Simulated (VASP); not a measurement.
LiBH4 (strained database structure): one PBE single-point calculation in two programs

```
CELL_PARAMETERS angstrom
-0.00839 2.84339 2.84339
2.84339 -0.00839 2.84339
2.83500 2.83500 0.00000
ATOMIC_POSITIONS crystal
Li 0.02993 0.02993 0.97007
B 0.49369 0.49369 0.50631
H 0.37140 0.37140 0.38151
H 0.86151 0.37207 0.38321
H 0.37140 0.37140 0.87569
H 0.37207 0.86151 0.38321
```

Datasets and cutoffs are each program's own. VASP's cell holds 10 valence electrons and the unnamed code's 10. The unnamed code's stress includes a Pulay correction; VASP's doesn't.

Cutoffs: 520 eV in VASP, 420 eV in the unnamed code. k meshes: 8×8×8 and 8×8×8.

|  | VASP | unnamed code |
| --- | --- | --- |
| gap between bands v and c | 6.25 eV | 6.25 eV |
| least direct gap | 6.54 eV | 6.54 eV |
| pressure | 1.4 GPa | 1.5 GPa |
| largest force | 0.14 eV/Å | 0.13 eV/Å |

Band v is the last that the valence electrons fill when counted band by band, and c is the next. Levels in eV from the top of v, the unnamed code:

```csv
point,v−1,v,c,c+1
Γ,0.00,0.00,7.49,8.74
X,-0.95,-0.94,6.36,7.22
K,-1.33,-0.74,6.94,8.19
L,-0.34,-0.28,6.31,8.60
W,-1.32,-0.96,7.97,8.37
```

VASP:

```
point    v−1      v     c   c+1
    Γ   0.00   0.00  7.50  8.74
    X  -0.95  -0.94  6.36  7.23
    K  -1.33  -0.74  6.94  8.19
    L  -0.34  -0.28  6.31  8.60
    W  -1.32  -0.96  7.97  8.38
```

Forces (eV/Å), VASP:

```tsv
atom	Fx	Fy	Fz
Li	0.000	0.000	0.023
B	0.000	0.000	-0.011
H	-0.083	-0.083	-0.083
H	-0.080	0.080	0.077
H	0.083	0.083	-0.083
H	0.080	-0.080	0.077
```

unnamed code:

```json
{"atom": "Li", "Fx": "0.000", "Fy": "0.000", "Fz": "0.024"}
{"atom": "B", "Fx": "0.000", "Fy": "0.000", "Fz": "-0.011"}
{"atom": "H", "Fx": "-0.076", "Fy": "-0.076", "Fz": "-0.077"}
{"atom": "H", "Fx": "-0.074", "Fy": "0.074", "Fz": "0.070"}
{"atom": "H", "Fx": "0.076", "Fy": "0.076", "Fz": "-0.077"}
{"atom": "H", "Fx": "0.074", "Fy": "-0.074", "Fz": "0.070"}
```

Run time: the PBE single point behind this (6 atoms in its input) needed 53 s of wall time on one MPI rank of Intel Xeon Platinum 8488C. Launch command: `mpirun -np 1 vasp_std`. The host was shared with other jobs.
